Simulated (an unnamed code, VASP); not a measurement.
# Cross-check of Ag (fcc) between VASP and the unnamed code

One calculation is typed for both programs; each brings its own data sets. How far apart do they land? The cell is taken from a series of runs on this material, whose earlier steps may have relaxed, scaled, displaced or heated it; both programs get it as it stands.

Method: plane waves, with VASP 6.6.1 beside it; HSE06, in the unnamed code.

## (1) The starting structure

Symmetry: Fm-3m, No. 225, cubic system. Conventional cell: a = 4.054 Å, b = 4.054 Å, c = 4.054 Å, α = 90.00°, β = 90.00°, γ = 90.00°. Ag has 12 Ag at 2.87 Å nearest.

## (2) VASP: single point, HSE06

A single point takes one fixed geometry, so differences don't come from the geometry; what else differs is listed under the comparison.

Lines of VASP's logs that name or quote its potential files are left out.

The run reads the wave functions of an earlier VASP run, which isn't shown here.

File INCAR:

```
SYSTEM = Ag
PREC = Accurate
ENCUT = 400
EDIFF = 1E-06
NELM = 100
ISMEAR = -1
SIGMA = 0.05
LREAL = .FALSE.
ALGO = Normal
LHFCALC = .TRUE.
AEXX = 0.25
GGA = PE
HFSCREEN = 0.208
LASPH = .TRUE.
NBANDS = 11
PRECFOCK = Fast
LORBIT = 11
LWAVE = .FALSE.
LCHARG = .FALSE.
KPAR = 8
ISIF = 2
```

File POSCAR:

```
Ag
1.0
    0.0000000000      2.0271994601      2.0271994601
    2.0271994601      0.0000000000      2.0271994601
    2.0271994601      2.0271994601      0.0000000000
Ag
1
Direct
    0.0000000000      0.0000000000      0.0000000000
```

File KPOINTS:

```
Automatic mesh
0
Gamma
9 9 9
0 0 0
```

Potentials, in the order of the species: Ag (PBE family, release 64).

Started as:

```sh
mpirun -np 8 vasp_std
```

Numbers of over 12 decimals in the logs are rounded to 6 here.

What it wrote:

```text
[banner, memory and clock lines left out]
running    8 mpi-ranks, on    1 nodes
 distrk:  each k-point on    1 cores,    8 groups
 distr:  one band on    1 cores,    1 groups

 POSCAR found type information on POSCAR Ag
 POSCAR found :  1 types and       1 ions
|                                                                             |
|           W    W    AA    RRRRR   N    N  II  N    N   GGGG   !!!           |
|           W    W   A  A   R    R  NN   N  II  NN   N  G    G  !!!           |
|           W    W  A    A  R    R  N N  N  II  N N  N  G       !!!           |
|           W WW W  AAAAAA  RRRRR   N  N N  II  N  N N  G  GGG   !            |
|           WW  WW  A    A  R   R   N   NN  II  N   NN  G    G                |
|           W    W  A    A  R    R  N    N  II  N    N   GGGG   !!!           |
|                                                                             |
|     For optimal performance we recommend to set                             |
|       NCORE = 2 up to number-of-cores-per-socket                            |
|     NCORE specifies how many cores store one orbital (NPAR=cpu/NCORE).      |
|     This setting can greatly improve the performance of VASP for DFT.       |
|     The default, NCORE=1 might be grossly inefficient on modern             |
|     multi-core architectures or massively parallel machines. Do your        |
|     Unfortunately you need to use the default for GW and RPA                |
|     calculations (for HF NCORE is supported but not extensively tested      |
|     yet).                                                                   |
|                                                                             |

 LDA part: xc-table for (Slater+PW92), standard interpolation
 found WAVECAR, reading the header
 POSCAR, INCAR and KPOINTS ok, starting setup
 FFT: planning ... GRIDC
 FFT: planning ... GRID_SOFT
 FFT: planning ... GRID
 reading WAVECAR
 the WAVECAR file was read successfully
 initial charge from wavefunction
 entering main loop
       N       E                     dE             d eps       ncg     rms          rms(c)
DAV:   1    -0.285638778012E+01   -0.28564E+01   -0.49798E-01   794   0.478E+00    0.999E-01
DAV:   2    -0.284687655060E+01    0.95112E-02   -0.30114E-02   854   0.201E+00    0.691E-01
DAV:   3    -0.284590393905E+01    0.97261E-03   -0.85774E-03   866   0.933E-01    0.502E-01
DAV:   4    -0.284603539332E+01   -0.13145E-03   -0.34981E-04   851   0.167E-01    0.318E-01
DAV:   5    -0.284600285726E+01    0.32536E-04   -0.18944E-05   821   0.525E-02    0.182E-01
DAV:   6    -0.284599270933E+01    0.10148E-04   -0.61764E-06   800   0.270E-02    0.105E-01
DAV:   7    -0.284598909297E+01    0.36164E-05   -0.22026E-07   439   0.518E-03    0.624E-02
DAV:   8    -0.284598722913E+01    0.18638E-05   -0.11631E-07   433   0.276E-03    0.375E-02
DAV:   9    -0.284598664866E+01    0.58046E-06   -0.50632E-08   430   0.160E-03
   1 F= -.28459866E+01 E0= -.28455885E+01  d E =-.796286E-03
```

OUTCAR, selected parts (step 2):

```text
ion  position               nearest neighbor table
   1  0.000  0.000  0.000-

  LATTYP: Found a face centered cubic cell.
 ALAT       =     4.0543989202

 Subroutine GETGRP returns: Found 48 space group operations
 (whereof 48 operations were pure point group operations)

The static configuration has the point symmetry O_h .

 Found     35 irreducible k-points:

   k-points           NKPTS =     35   k-points in BZ     NKDIM =    729   number of bands    NBANDS=     11

   dimension x,y,z NGX =    20 NGY =   20 NGZ =   20
   dimension x,y,z NGXF=    40 NGYF=   40 NGZF=   40

   ENCUT  =  400.0 eV  29.40 Ry    5.42 a.u.   4.68  4.68  4.68*2*pi/ulx,y,z

   NELECT =      11.0000    total number of electrons

 k-points in reciprocal lattice and weights: Automatic mesh
   0.00000000  0.00000000  0.00000000       0.001
   0.11111111  0.00000000  0.00000000       0.011
   0.22222222  0.00000000  0.00000000       0.011
   0.33333333  0.00000000  0.00000000       0.011
   0.44444444  0.00000000  0.00000000       0.011
   0.11111111  0.11111111  0.00000000       0.008
   0.22222222  0.11111111  0.00000000       0.033
   0.33333333  0.11111111  0.00000000       0.033
   0.44444444  0.11111111  0.00000000       0.033
[...]
-0.33333333  0.44444444  0.11111111       0.033
  -0.33333333  0.44444444  0.22222222       0.033

  exchange ACFDT corr.  =         0.00000000  see jH, gK, PRB 81, 115126

 average (electrostatic) potential at core
       1 -64.2532

 E-fermi :   8.9080

 k-point     1 :       0.0000    0.0000    0.0000
  band No.  band energies     occupation
    ...
      2       2.3647      2.00000
      3       2.3647      2.00000
      4       2.3647      2.00000
      5       3.4785      2.00000
      6       3.4785      2.00000
      7      25.6528      0.00000
      8      29.5597      0.00000
      9      29.5597      0.00000
     10      29.5597      0.00000
     11      34.2809      0.00000

 k-point     2 :       0.1111    0.0000    0.0000
  band No.  band energies     occupation
    ...
      2       2.2935      2.00000
      3       2.4746      2.00000
      4       2.4746      2.00000
      5       3.4472      2.00000
      6       3.4472      2.00000
      7      25.5278      0.00000
      8      27.1835      0.00000
      9      29.7554      0.00000
     10      29.7554      0.00000
     11      33.8371      0.00000

 k-point     3 :       0.2222    0.0000    0.0000
  band No.  band energies     occupation
    ...
      2       2.5936      2.00000
      3       2.5936      2.00000
      4       2.6434      2.00000
      5       3.5588      2.00000
      6       3.5588      2.00000
      7      22.0038      0.00000
      8      26.4376      0.00000
      9      29.9320      0.00000
     10      29.9320      0.00000
     11      32.8525      0.00000

  Total        0.6080175      0.6080175      0.6080175     -0.0000000     -0.0000000     -0.0000000
  in kB       58.4665168     58.4665168     58.4665168     -0.0000000     -0.0000000     -0.0000000
  external PRESSURE =      58.4665168 kB  Pullay stress =       0.0000000 kB

  energy-cutoff  :      400.00
  volume of cell :       16.66
      direct lattice vectors                 reciprocal lattice vectors
     0.000000000  2.027199460  2.027199460    -0.246645685  0.246645685  0.246645685
     2.027199460  0.000000000  2.027199460     0.246645685 -0.246645685  0.246645685
     2.027199460  2.027199460  0.000000000     0.246645685  0.246645685 -0.246645685

 POSITION                                       TOTAL-FORCE (eV/Angst)
 -----------------------------------------------------------------------------------
      0.00000      0.00000      0.00000         0.000000      0.000000     -0.000000
 -----------------------------------------------------------------------------------
    total drift:                                0.000024      0.000646     -0.000541

  FREE ENERGIE OF THE ION-ELECTRON SYSTEM (eV)
  ---------------------------------------------------
  free  energy   TOTEN  =        -2.8459866487 eV

  energy  without entropy=       -2.8451903626  energy(sigma->0) =       -2.84558851

 total charge
# of ion       s       p       d       tot
------------------------------------------
    1        0.445   0.300   9.235   9.980

[... 3 further parts left out ...]
```

This run has no spin polarisation. Its electron count is odd, so without a moment it is a metal by construction.

## (3) the unnamed code: single point, HSE06

The unnamed code runs on its PAW soft_1 files.

The same cell, functional, mesh and smearing now go to the unnamed code.

File input.yaml:

```yaml
crystal:
  lattice:
    - [0.0, 2.0271994601, 2.0271994601]
    - [2.0271994601, 0.0, 2.0271994601]
    - [2.0271994601, 2.0271994601, 0.0]
  atoms:
    - { symbol: Ag, position: [0.0, 0.0, 0.0] }
basis:
  ecutwfc: 420
  xc_grid: 2
hamiltonian:
  xc: hse06
  pseudopotentials: { kind: paw, paw: { folder: soft_1 } }
kpoints:
  mp_grid: { grid: [9, 9, 9] }
scf:
  occupations: { method: fermi_dirac, width: 0.05 }
  max_iter: 150
output:
  forces: true
  stress: true
checkpoint:
  write: "../Ag.hse06.run"
  compress: false
  write_wavefunctions: false
  write_every: 100000
```

Started as:

```sh
dft run input.yaml --threads 4 --pin off --max-ram 13189MiB --backend cpu --events-out ev --progress --plain --runs-dir out
```

What it wrote:

```text
Warning: output.stress: scf.convergence.dr2_threshold = 1e-7 eV (the SCF's general default) is looser than the 1e-10 eV advised for a printed stress (1e-10 eV for each atom of the cell: 1). What an SCF threshold leaves in a stress goes as its square root, and in the free energy as the threshold itself, and one threshold admits the most on a small cell: [figures from the program's tests cut] Set scf.convergence.dr2_threshold to 1e-10 eV or tighter. The threshold is an SCF's pass mark: one that does not reach it within its budget of iterations ends unconverged, or closes short of it on a stop that the run arms, and scf.convergence.dr2_threshold's page says what that costs each kind of run
Warning: output.stress: scf.exx.energy_threshold = 1e-6 eV is looser than the 1e-8 eV advised for a stress under a hybrid functional (1e-8 eV for each atom of the cell: 1). Every SCF of the exchange loop can meet its threshold on dr2 while the loop round them stops early: no threshold on dr2 bounds what that leaves in the stress. Set scf.exx.energy_threshold to 1e-8 eV or tighter. The threshold is the loop's pass mark: a loop that does not reach it within its budget of cycles ends unconverged, and scf.exx.energy_threshold's page has the law
Engine: dft, aarch64-unknown-linux-gnu
Pseudopotentials: kind: paw
Pseudopotential: Ag, paw, valence charge 19, recommended cutoff 420 eV (normal), soft_1/Ag.paw
Functional definition: HSE06
  parameter a = 0.25
  parameter omega = 0.11/bohr
  exchange = pbe_x - a*pbe_x_sr(omega) + a*exact_x_sr(omega)
  correlation = pbe_c
Crystal: 1 atoms, lattice volume = 16.662 Å³
Basis set: ecut = 420 eV, 331 PW (Γ), exchange–correlation on 40×40×40 points (8 copies of the dense FFT grid, shifted against one another)
Bands: 14, of which v1, the nominal top of the filled ones, is band 10 counted from 1 (9 counted from 0)
Symmetry: 48 space group operations
Space group: Fm-3m (ITA 225), of the structure as read, at distance tolerance 2.6e-5 Å
k-points: 35 of 729
Non-local potential: Ag, projectors of the file, l = 0: 3, l = 1: 2, l = 2: 2, l = 3: 1
PAW form: soft (Blöchl's): semilocal exchange-correlation on the pseudo side does not see the compensation charge
PAW frozen core: Ag, regenerated for the run's functional, and the local potential with it (the file was generated under x = pbe(κ = 0.804, μ = 0.219515), c = pbe(β = 0.066725))
PAW one-centre angular grid: Ag, 590 points (default); XC on 96 Gauss nodes
Initial density: superposition of atomic densities (chi_scale 0.1, normalization cell)
Initial wavefunctions: pseudopotential atomic-orbital guess
Functional: x = pbe(κ = 0.804, μ = 0.219515), c = pbe(β = 0.066725), warm-up for x = pbe(κ = 0.804, μ = 0.219515) + 0.25 (exact − pbe) at short range (hse, ω = 0.207870 Å⁻¹), c = pbe(β = 0.066725); HSE06 as pw.x's `hse` composes it (authors' and Libxc's form: `xc: wpbeh`)
SCF iter   1: F=—  HF=-7590.860476 eV  |F-HF|=—  |Δ(HF+E_count)|=         —  Δρ=7.42e-2  dr2=9.66e-1  ethr=1.00e-1  ⟨swp⟩=5.3  Hψ=1428  notcnv=0
preconditioner: auto → none  [insulator: Δε(μ)=0.421 eV  Ē_g=15.917 eV  σ=0.050 eV  W_gap=0.93  n_scr=8 (ndim 8)  ℏωp=30.2 eV  f_vac=0.000  D(μ)=0.08/eV (n_scr^D=0)]
SCF iter   2: F=—  HF=-7590.662264 eV  |F-HF|=—  |Δ(HF+E_count)|=   1.98e-1  Δρ=3.75e-2  dr2=1.38e-1  ethr=5.08e-3  ⟨swp⟩=3.1  Hψ=1292  notcnv=0  defer=2
iter 3 solved again at ethr=3.22e-5 eV; its pass at ethr=7.26e-4 eV (dr2=6.12e-3 eV) is discarded
SCF iter   3: F=—  HF=-7590.610731 eV  |F-HF|=—  |Δ(HF+E_count)|=   5.15e-2  Δρ=7.97e-3  dr2=6.11e-3  ethr=3.22e-5  ⟨swp⟩=2.0  Hψ=2010  notcnv=0
SCF iter   4: F=—  HF=-7590.608731 eV  |F-HF|=—  |Δ(HF+E_count)|=   2.00e-3  Δρ=7.82e-4  dr2=9.79e-5  ethr=3.22e-5  ⟨swp⟩=2.0  Hψ=835  notcnv=0
SCF iter   5: F=—  HF=-7590.608730 eV  |F-HF|=—  |Δ(HF+E_count)|=   1.41e-6  Δρ=1.94e-4  dr2=3.72e-6  ethr=5.15e-7  ⟨swp⟩=3.0  Hψ=1020  notcnv=0
SCF iter   6: F=—  HF=-7590.608729 eV  |F-HF|=—  |Δ(HF+E_count)|=   2.46e-7  Δρ=1.77e-5  dr2=2.95e-8  ethr=1.96e-8  ⟨swp⟩=3.0  Hψ=1045  notcnv=0
SCF iter   7: F=—  HF=-7590.608729 eV  |F-HF|=—  |Δ(HF+E_count)|=   1.02e-8  Δρ=5.62e-6  dr2=3.26e-9  ethr=1.55e-10  ⟨swp⟩=2.8  Hψ=878  notcnv=0
SCF iter   8: F=-7590.608729 eV  HF=-7590.608729 eV  |F-HF|=1.27e-11  |Δ(HF+E_count)|=   1.07e-9  Δρ=3.50e-7  dr2=8.37e-12  ethr=1.72e-11  ⟨swp⟩=3.0  Hψ=994  notcnv=0
SCF 1 converged in 8 iterations: F = -7590.608729 eV  dr2 = 8.37e-12
  greatest PAW one-centre occupation: 1.001 electrons in one spin orbital (limit 2), on the Ag atom at site 0 (counted from 0), in its partial waves of l = 0
Initial density: handed on by an earlier stage of this run
Initial wavefunctions: those handed on with the density
Functional: x = pbe(κ = 0.804, μ = 0.219515) + 0.25 (exact − pbe) at short range (hse, ω = 0.207870 Å⁻¹), c = pbe(β = 0.066725); HSE06 as pw.x's `hse` composes it (authors' and Libxc's form: `xc: wpbeh`)
Exchange kernel: α = 0.2500, screened, ω = 0.2079 Å⁻¹, Wigner–Seitz truncation, v(0) = 1046.8359 eV·Å³, q-mesh 9×9×9, nearest image of the exchange supercell L = 25.80 Å, pair-density grid 12×12×12, without the augmentation charges, whose exchange is taken in its separable form by FFT convolution over the k-point mesh (sized by the pseudopotential files, 16×16×16 at the most), smooth part of the exact exchange by density-matrix convolution
Frozen-core exchange: fock
iter 1 solved again at ethr=2.00e-4 eV; its pass at ethr=1.00e-1 eV (dr2=3.81e-2 eV) is discarded
SCF iter   1: F=—  HF=-7593.890215 eV  |F-HF|=—  |Δ(HF+E_count)|=         —  Δρ=1.53e-2  dr2=4.28e-2  ethr=2.00e-4  ⟨swp⟩=3.0  Hψ=2012  notcnv=0
preconditioner: auto → none  [insulator: Δε(μ)=0.575 eV  Ē_g=18.716 eV  σ=0.050 eV  W_gap=0.94  n_scr=8 (ndim 8)  ℏωp=30.2 eV  f_vac=0.000  D(μ)=0.08/eV (n_scr^D=0)]
SCF iter   2: F=—  HF=-7593.878461 eV  |F-HF|=—  |Δ(HF+E_count)|=   1.18e-2  Δρ=6.49e-3  dr2=3.67e-3  ethr=2.00e-4  ⟨swp⟩=3.0  Hψ=1176  notcnv=0
SCF iter   3: F=—  HF=-7593.877003 eV  |F-HF|=—  |Δ(HF+E_count)|=   1.46e-3  Δρ=1.96e-3  dr2=8.93e-4  ethr=1.69e-5  ⟨swp⟩=3.0  Hψ=1072  notcnv=0
SCF iter   4: F=—  HF=-7593.880835 eV  |F-HF|=—  |Δ(HF+E_count)|=   3.83e-3  Δρ=1.52e-3  dr2=4.28e-4  ethr=1.36e-6  ⟨swp⟩=3.0  Hψ=1092  notcnv=0
SCF iter   5: F=—  HF=-7593.880704 eV  |F-HF|=—  |Δ(HF+E_count)|=   1.31e-4  Δρ=1.47e-4  dr2=7.66e-6  ethr=1.36e-6  ⟨swp⟩=3.0  Hψ=989  notcnv=0
SCF iter   6: F=-7593.880727 eV  HF=-7593.880729 eV  |F-HF|=2.34e-6  |Δ(HF+E_count)|=   2.50e-5  Δρ=1.32e-4  dr2=3.22e-6  ethr=1.79e-8  ⟨swp⟩=3.0  Hψ=1275  notcnv=0
SCF 2 stopped early in 6 iterations: F = -7593.880727 eV  dr2 = 3.22e-6
  greatest PAW one-centre occupation: 1.004 electrons in one spin orbital (limit 2), on the Ag atom at site 0 (counted from 0), in its partial waves of l = 0
hybrid outer 1: dexx = +4.416e-3 eV, tail = 3.00e-5 eV
Exchange kernel: α = 0.2500, screened, ω = 0.2079 Å⁻¹, Wigner–Seitz truncation, v(0) = 1046.8359 eV·Å³, q-mesh 9×9×9, nearest image of the exchange supercell L = 25.80 Å, pair-density grid 12×12×12, without the augmentation charges, whose exchange is taken in its separable form by FFT convolution over the k-point mesh (sized by the pseudopotential files, 16×16×16 at the most), smooth part of the exact exchange by density-matrix convolution
Frozen-core exchange: fock
SCF iter   1: F=—  HF=-7593.880957 eV  |F-HF|=—  |Δ(HF+E_count)|=         —  Δρ=1.40e-4  dr2=2.37e-6  ethr=7.90e-7  ⟨swp⟩=3.3  Hψ=1117  notcnv=0
preconditioner: auto → none  [insulator: Δε(μ)=0.551 eV  Ē_g=18.582 eV  σ=0.050 eV  W_gap=0.94  n_scr=8 (ndim 8)  ℏωp=30.2 eV  f_vac=0.000  D(μ)=0.08/eV (n_scr^D=0)]
SCF iter   2: F=—  HF=-7593.880956 eV  |F-HF|=—  |Δ(HF+E_count)|=   6.61e-7  Δρ=2.53e-5  dr2=3.94e-8  ethr=9.95e-9  ⟨swp⟩=2.7  Hψ=876  notcnv=0
SCF iter   3: F=—  HF=-7593.880956 eV  |F-HF|=—  |Δ(HF+E_count)|=   9.72e-8  Δρ=9.44e-6  dr2=1.16e-8  ethr=1.31e-10  ⟨swp⟩=3.1  Hψ=1257  notcnv=0  defer=1
SCF iter   4: F=-7593.880956 eV  HF=-7593.880956 eV  |F-HF|=9.09e-12  |Δ(HF+E_count)|=   4.41e-9  Δρ=7.37e-7  dr2=1.53e-10  ethr=5.93e-11  ⟨swp⟩=3.0  Hψ=1037  notcnv=0
SCF 3 converged in 4 iterations: F = -7593.880956 eV  dr2 = 1.53e-10
  Residual-converged pass: ⟨swp⟩=2.1  Hψ=796  notcnv=0  max |occ|·‖R‖ = 2.4e-6 eV (tolerance 2.4e-6 eV)  dr2=1.53e-10  dr2_onsite=1.91e-11  max |Δocc| = 2.4e-13
hybrid outer 2: dexx = +2.878e-7 eV, tail = 2.04e-8 eV, Δε = 3.68e-3 eV (about 1.20e-4 eV left of the loop's levels)
hybrid SCF converged: 2 outer / 10 inner (+8 warm-up), last move |dexx| = 2.88e-7 eV, tail = 2.04e-8 eV
Stability not checked: this state was not tested for a lower state beside it, because the functional holds exact exchange (a hybrid, or Hartree-Fock), whose exchange loop this test does not read (fock_operator; see scf.lower_state_search)
Free energy (F): -7593.880956 eV
Frozen-core exchange: fock
Harris-Foulkes:  -7593.880956 eV  (|F-HF|=9.09e-12)
Internal energy: -7593.880162 eV  (E = F + TS)
E sigma→0 (E₀):  -7593.880559 eV
Entropy (-TS):   -0.000794 eV (-0.794 meV/atom)
Fermi energy:    17.925460 eV
--- Per-component energies (eV) ---
  E_band       = -276.347948
  E_kinetic    = 470.017664
  E_local      = -2053.296559  (includes V_loc(G=0)·N_el)
  E_nonlocal   = 31.984335
  E_hartree    = 1016.274976
  E_xc         = -127.690823
  E_vxc        = -160.229298  (∫ρ·V_xc dr)
  E_exx        = -79.888733  (= α·E_x^exact, valence–valence)
  E_paw        = -3911.504802  (= ΣΔE_a)
  E_vpaw       = -437.597303  (= ΣTr[D̂ρ^β])
  E_aug_tail   = 0.000363  (compensation charges beyond the density's cutoff)
  E_ewald      = -2939.197732
  E_core_change = -0.578851  (= ΣΔE_core)
  E_smearing   = -0.000794  (= −TS)
  E_closure    = 0.000000  (closes the sum)
  Σ components = -7593.880956   (vs F -7593.880956, Δ=9.09e-13)
--- Forces (eV/Å), atoms counted from 1 ---
  atom   1  Ag     0.00000000     0.00000000     0.00000000
  max |Σ_I F_I| component: 1.44e-31 eV/Å
--- Stress (GPa, compression-positive) ---
        6.300761       0.000000      -0.000000
       -0.000000       6.300761       0.000000
       -0.000000       0.000000       6.300761
  P = ⅓ Tr σ = 6.3008 GPa (63.008 kbar)
--- Band table (eV; the first three rows and the last of 35) ---
  k-point 0: bands = [... 6 lower, 11.3913, 11.3913, 12.5147, 12.5147, 34.3992, 38.3132]
  k-point 1: bands = [... 6 lower, 11.5022, 11.5022, 12.4835, 12.4835, 34.3331, 36.0079]
  k-point 2: bands = [... 6 lower, 11.6224, 11.6677, 12.5958, 12.5958, 30.9765, 35.2124]
  k-point 34: bands = [... 6 lower, 11.4049, 12.6161, 13.6321, 22.2085, 25.2745, 26.3868]
  guard bands above this table: 2 of the run's 14 bands. The solve was not asked for them (output.publish_guard_bands: true or output.eigenvalues: true publishes all)
```

Run time: 9.9 s. Hardware: 4 threads of Arm Neoverse V1, shared host; peak memory 1.2 GiB.

The run ends at a pressure of 6.30 GPa.

## (4) Comparison

Known differences besides the potentials themselves: exact exchange at q = 0 is treated differently, which shows on coarse meshes; VASP keeps PBE cores, the unnamed code makes them for the functional; the data sets hold 19 valence electrons in the unnamed code (on its PAW soft_1 files) and 11 in VASP; the cutoff is 420 eV in the unnamed code and 400 eV in VASP; VASP takes a coarser grid for exact exchange (PRECFOCK = Fast). Total energies have different zeros and are not compared.

Compared:

```
      quantity  unnamed  VASP  difference
pressure (GPa)    6.30  5.85       +0.45
```

## (5) Results

| Quantity | Value |
| --- | --- |
| difference in pressure (single point, HSE06) | 0.45 GPa |

**Reading.** The difference in pressure is 0.45 GPa (single point, HSE06), within the 1 GPa picked in this series as the mark of a large difference. The data sets hold unlike numbers of valence electrons (19 in the unnamed code and 11 in VASP), so part of the differences may come from the potentials. How closely two codes agree says nothing of how well the functional describes the real material.

[Lines on the potential files, build, host, timing and source positions are cut from VASP's logs without a mark.]

[Logs are printed without paths, hosts, clocks, repeated set-up lines and the standing remarks that a program may print on its own settings, such as how far it seeks lower states.]

[Hosts, paths, dates, database ids (printed as entryN), source tags and the programs' standing remarks are cut or masked in the printed files.]

[VASP runs that did not converge can be left out without a line of their own.]
